Indium antimonide has the zinc blende structure: each indium atom sits in a tetrahedron of four antimony atoms, and each antimony in one of four indium atoms. The bonds are covalent with some ionic character. The valence top, mainly of antimony p character, and the s-like conduction bottom both lie at Γ, the centre of the Brillouin zone. The gap between them is so small that an error of a few tenths of an eV decides whether a calculation finds a semiconductor at all.

## The measured gap

The value comes from "Electronic Structure and Epitaxy of CdTe Shells on InSb Nanowires" (2021, arXiv:2111.05126), which takes it from earlier experiments on bulk material, not from its own nanowires.

| quantity, as the paper describes it | measured | unit | conditions | method | source |
| --- | --- | --- | --- | --- | --- |
| gap: experimental bulk band gap | 0.24 | eV | – | – | earlier work, as cited there |

From memory, the gap is about 0.24 eV at low temperature and 0.17 eV at room temperature. The cited figure is therefore most likely a low-temperature one, the proper partner for a calculation with static nuclei. Zero-point motion remains, and should lower the real gap by a few hundredths of an eV at most.

## The plan

All levels were run with VASP on one cell, relaxed with PBEsol. LDA and PBE are the quick first rungs, expected to give far too small a gap. r2SCAN should open it somewhat. TB-mBJ is a potential designed for gaps at nearly semilocal cost. HSE06 mixes in screened exact exchange, and PBE0 unscreened exchange, which suits a strongly screening crystal less well. Spin-orbit coupling is needed because these heavy atoms split the valence top.

The relaxation carries a warning. PBEsol makes the crystal metallic on a mesh and narrow smearing chosen for a semiconductor, and the small difference between the free energy and the energy extrapolated to zero smearing does not bound the resulting error. The lattice constant should suffer little, since only states near Γ are affected. An accompanying optical spectrum is too spiky for peak positions to be read.

## Two of the runs

The HSE06 run with spin-orbit coupling first converges PBE orbitals, then switches on exchange with `LHFCALC` and `HFSCREEN = 0.2`; `LSORBIT` is set in both steps.

Input:

```
=== INCAR.step1 ===
  ALGO = Normal
  EDIFF = 1E-5
  ENCUT = 520
  GGA = PE
  GGA_COMPAT = F
  ISIF = 2
  ISMEAR = 0
  KPAR = 4
  LASPH = T
  LCHARG = F
  LORBIT = 11
  LREAL = F
  LSORBIT = T
  LWAVE = T
  MAGMOM = 0 0 0 0 0 0
  NELM = 80
  PREC = Accurate
  SIGMA = 0.03
=== INCAR.step2 ===
  ALGO = Normal
  EDIFF = 1E-6
  ENCUT = 520
  GGA = PE
  GGA_COMPAT = F
  HFSCREEN = 0.2
  ISIF = 2
  ISMEAR = 0
  ISTART = 1
  KPAR = 4
  LASPH = T
  LCHARG = F
  LHFCALC = T
  LORBIT = 11
  LREAL = F
  LSORBIT = T
  LWAVE = F
  MAGMOM = 0 0 0 0 0 0
  NELM = 80
  PREC = Accurate
  PRECFOCK = Fast
  SIGMA = 0.03
=== KPOINTS ===
k-points
0
Gamma
  4 4 4
=== KPOINTS_OPT (laid for the last step alone) ===
explicit points
6
Reciprocal
 0.0000000000  0.0000000000  0.0000000000 1
 0.3750000000  0.3750000000  0.7500000000 1
 0.5000000000  0.5000000000  0.5000000000 1
 0.6250000000  0.2500000000  0.6250000000 1
 0.5000000000  0.2500000000  0.7500000000 1
 0.5000000000  0.0000000000  0.5000000000 1
=== POSCAR ===
InSb
1.0
    0.0000000000      3.2603245811      3.2603245811
    3.2603245811      0.0000000000      3.2603245811
    3.2603245811      3.2603245811      0.0000000000
  In              Sb
     1     1
Direct
     0.0000000000000000    0.0000000000000000    0.0000000000000000
     0.2500000000000000    0.2500000000000000    0.2500000000000000
=== PAW datasets ===
In_d Sb (PBE set)
[the cell comes from an earlier relaxation]
```

Command:

```
cp INCAR.step1 INCAR
mpirun -np 4 vasp_ncl > vasp.out
cp INCAR.step2 INCAR
mpirun -np 4 vasp_ncl > vasp.out
```

Printed output ([...] marks what is left out):

```
--- OSZICAR ---
N       E                     dE             d eps       ncg     rms          rms(c)
[...]
DAV:  14    -0.845975478816E+01   -0.13760E-05   -0.41574E-08   260   0.238E-03    0.256E-02
DAV:  15    -0.845975566717E+01   -0.87901E-06   -0.22154E-08   260   0.179E-03
   1 F= -.84597557E+01 E0= -.84597557E+01  d E =-.175229E-08  mag=     0.0000    -0.0000    -0.0000
--- OUTCAR ---
 Subroutine INISYM returns: Found 24 space group operations
 Found     10 irreducible k-points:
   k-points           NKPTS =     10   k-points in BZ     NKDIM =     64   number of bands    NBANDS=     26
[...]
 Fermi energy:         4.8579918175
[...]
 val. band max:        4.7486141597   @ k =   0.0000   0.0000   0.0000
 cond. band min:       4.9646305568   @ k =   0.0000   0.0000   0.0000
 fundamental gap:      0.2160163971
[...]
 magnetization (x)
# of ion       s       p       d       tot
    1        0.000  -0.000  -0.000  -0.000
    2        0.000  -0.000  -0.000  -0.000
tot          0.000  -0.000  -0.000  -0.000
[...]
[levels in eV at the symmetry points, from vasprun.xml: the highest filled | the lowest empty]
  Γ     4.0194   4.0194   4.7486   4.7486   4.7486   4.7486  |   4.9646   4.9646   7.8958   7.8958
  K    -1.7011  -1.5992   1.1613   1.2984   2.4893   2.5065  |   6.7509   6.7723   8.8803   8.9933
  L    -1.4750  -1.4750   3.2182   3.2182   3.6776   3.6776  |   5.6708   5.6708   8.9621   8.9621
  U    -1.7011  -1.5992   1.1613   1.2984   2.4893   2.5065  |   6.7509   6.7723   8.8803   8.9933
  W    -1.7354  -1.6178   1.3392   1.6363   1.6404   1.7266  |   8.5812   8.9346   9.1644   9.2030
  X    -1.8021  -1.8021   2.0324   2.0324   2.2033   2.2033  |   6.4669   6.4669   6.4687   6.4687
  valence top 4.7486, conduction bottom 4.9646 over the mesh and all further points
```

It took 30 min of wall time (2 h of CPU time) on 4 MPI ranks of Intel Xeon Platinum 8375C at 2.90GHz (Ice Lake), shared host; peak memory 0.48 GiB.

The last energy change is below the `EDIFF` of the second step, and the gap stands at "fundamental gap". In the Γ line a filled fourfold level lies below an empty twofold one, the normal order for a semiconductor. The smearing width of 0.03 eV is small beside half the gap.

The r2SCAN run selects its functional with `METAGGA = R2SCAN` and has no spin-orbit coupling, so its valence top at Γ is threefold.

The input:

```
=== INCAR ===
SYSTEM = InSb
  ALGO = Normal
  EDIFF = 1E-7
  ENCUT = 520
  ISIF = 2
  ISMEAR = 0
  KPAR = 4
  LASPH = .TRUE.
  LCHARG = .FALSE.
  LMIXTAU = .TRUE.
  LREAL = .FALSE.
  LWAVE = .FALSE.
  METAGGA = R2SCAN
  NBANDS = 16
  NELM = 80
  PREC = Accurate
  SIGMA = 0.03
=== KPOINTS ===
k-points
0
G
  10 10 10
  0 0 0
=== KPOINTS_OPT ===
explicit points
302
Reciprocal
 0.0000000000  0.0000000000  0.0000000000 1
 0.0263157895  0.0000000000  0.0263157895 1
 0.0526315789  0.0000000000  0.0526315789 1
 0.0789473684  0.0000000000  0.0789473684 1
 0.1052631579  0.0000000000  0.1052631579 1
 0.1315789474  0.0000000000  0.1315789474 1
[...]
=== POSCAR ===
InSb
1.0
    0.0000000000      3.2603245811      3.2603245811
    3.2603245811      0.0000000000      3.2603245811
    3.2603245811      3.2603245811      0.0000000000
  In              Sb
     1     1
Direct
     0.0000000000000000    0.0000000000000000    0.0000000000000000
     0.2500000000000000    0.2500000000000000    0.2500000000000000
=== PAW datasets ===
In_d Sb (PBE set)
[the cell comes from an earlier relaxation]
```

Run as:

```
mpirun -np 4 vasp_std > vasp.out
```

Output ([...] marks what is left out):

```
--- OUTCAR ---
 Subroutine INISYM returns: Found 24 space group operations
 Found     47 irreducible k-points:
   k-points           NKPTS =     47   k-points in BZ     NKDIM =     47   number of bands    NBANDS=     16
[...]
 Fermi energy:         4.7827091385
[...]
 val. band max:        4.7187140667   @ k =   0.0000   0.0000   0.0000
 cond. band min:       4.8392758581   @ k =   0.0000   0.0000   0.0000
 fundamental gap:      0.1205617915
[...]
[levels in eV at the symmetry points, from vasprun.xml: the highest filled | the lowest empty]
  Γ    -6.2777   4.7187   4.7187   4.7187  |   4.8393   7.9382   7.9382
  K    -4.2920  -1.1284   1.5732   2.7774  |   6.5870   8.7001  11.3965
  L    -4.8775  -0.9635   3.6999   3.6999  |   5.5167   8.8152   8.8152
  U    -4.2920  -1.1284   1.5732   2.7774  |   6.5870   8.7001  11.3965
  W    -4.2154  -1.1536   1.8310   1.9716  |   8.4822   8.9619   9.3308
  X    -4.2517  -1.2666   2.4260   2.4260  |   6.2799   6.3226  13.3394
  valence top 4.7187, conduction bottom 4.8393 over the mesh and all further points
```

It took 2.9 min of wall time (12 min of CPU time) on 4 MPI ranks of Intel Xeon 6975P-C (Granite Rapids), shared host; peak memory 0.28 GiB.

## Comparison

The full set of levels shows how much depends on spin-orbit coupling.

| quantity | level | computed | measured | computed − measured | CPU time in min (processor) |
| --- | --- | --- | --- | --- | --- |
| Band gap (eV) | LDA at the PBEsol cell | 0.00 | 0.24 | −0.24 (−100.0 %) | 2.9 (Xeon 6975P) |
|  | PBE at the PBEsol cell | 0.00 |  | −0.24 (−100.0 %) | 2.9 (Xeon 6975P) |
|  | PBE+SOC at the PBEsol cell | 0.00 |  | −0.24 (−100.0 %) | 19 (Xeon 6975P) |
|  | r2SCAN at the PBEsol cell | 0.12 |  | −0.12 (−49.8 %) | 12 (Xeon 6975P) |
|  | TB-mBJ at the PBEsol cell | 0.39 |  | +0.15 (+62.0 %) | 6.1 (Xeon 6975P) |
|  | TB-mBJ+SOC at the PBEsol cell | 0.17 |  | −0.075 (−31.2 %) | 41 (Xeon 6975P) |
|  | HSE06 at the PBEsol cell, 6×6×6 mesh | 0.41 |  | +0.17 (+69.0 %) | 34 (EPYC 9R45) |
|  | HSE06+SOC at the PBEsol cell, 4×4×4 mesh | 0.22 |  | −0.024 (−10.0 %) | 120 (Xeon 8375C) |
|  | PBE0 at the PBEsol cell, 6×6×6 mesh | 0.95 |  | +0.71 (+293.8 %) | 28 (EPYC 9R45) |

For TB-mBJ, on one mesh, the coupling lowers the gap by 0.22 eV. For HSE06 the drop between the tabled values is 0.19 eV, but the mesh changes too, from 6×6×6 to 4×4×4. A further HSE06 run without the coupling, on the 4×4×4 mesh, gives 0.45 eV, so on one mesh the drop is 0.24 eV. The HSE06 output prints the split-off level at Γ at 4.0194 eV and the valence top at 4.7486 eV, so they lie about 0.73 eV apart, and theory expects the top to rise by a third of that, about 0.24 eV. That matches the drop on one mesh. Without the coupling, the 4×4×4 mesh gives a gap about 0.05 eV larger than the 6×6×6 one, so the tabled HSE06 gap with coupling is probably too large by about as much. For both PBE and TB-mBJ the coupling multiplied the CPU time by six to seven.

The r2SCAN gap of 0.12 eV is therefore not half a success: a spin-orbit shift of this size would close it at this cell. PBE0 would still be several tenths of an eV too high after the same shift.

LDA and PBE give no gap. The tabled gaps carry no sign, but the levels at Γ show the order: without the coupling a single level lies 0.48 eV (LDA) and 0.30 eV (PBE) below the valence top. This is the s-like level, sunk below the p-like ones, whose degeneracy then holds the gap at zero. The cell alone is not to blame, since the paper's own PBE calculation, with spin-orbit coupling at the measured lattice constant, also gives 0.0 eV.

For the two levels that come close, the cell matters. PBEsol gives 6.521 Å against the 6.479 Å that the paper adopts from the literature, an excess of 2 % in volume. From the response of this gap to pressure, as recalled, that should lower it by roughly 0.1 to 0.15 eV. The paper's own calculations at the smaller cell, all with spin-orbit coupling, point the same way, by a smaller step: 0.24 eV with mBJ and 0.28 eV with HSE06, against 0.17 and 0.22 eV here, though the plane-wave cutoff differs as well.

The paper finds that both functionals agree well with experiment, and these runs do not contradict it. But which of them lies nearer differs: mBJ there, HSE06 here, though the lead of HSE06 here is only about as large as the effect of its coarse mesh. The paper's pair, both with spin-orbit coupling at 6.479 Å, already takes the expanded cell out of the question, and there HSE06 is slightly too high. Repeating that pair with the present cutoff and one finer mesh would show whether the order holds.

## Verdict

With spin-orbit coupling, HSE06 lies 0.024 eV below the measured gap and TB-mBJ 0.075 eV below it. The expanded cell should lower both, while the coarse mesh probably raises the HSE06 gap by about 0.05 eV, so the close HSE06 result is probably in part a cancellation. The meshes differ as well, 4×4×4 for HSE06 and 10×10×10 for TB-mBJ, so these runs cannot rank the two. LDA and PBE fail outright, PBE0 lies far too high, and the r2SCAN gap probably survives only because spin-orbit coupling was left out.
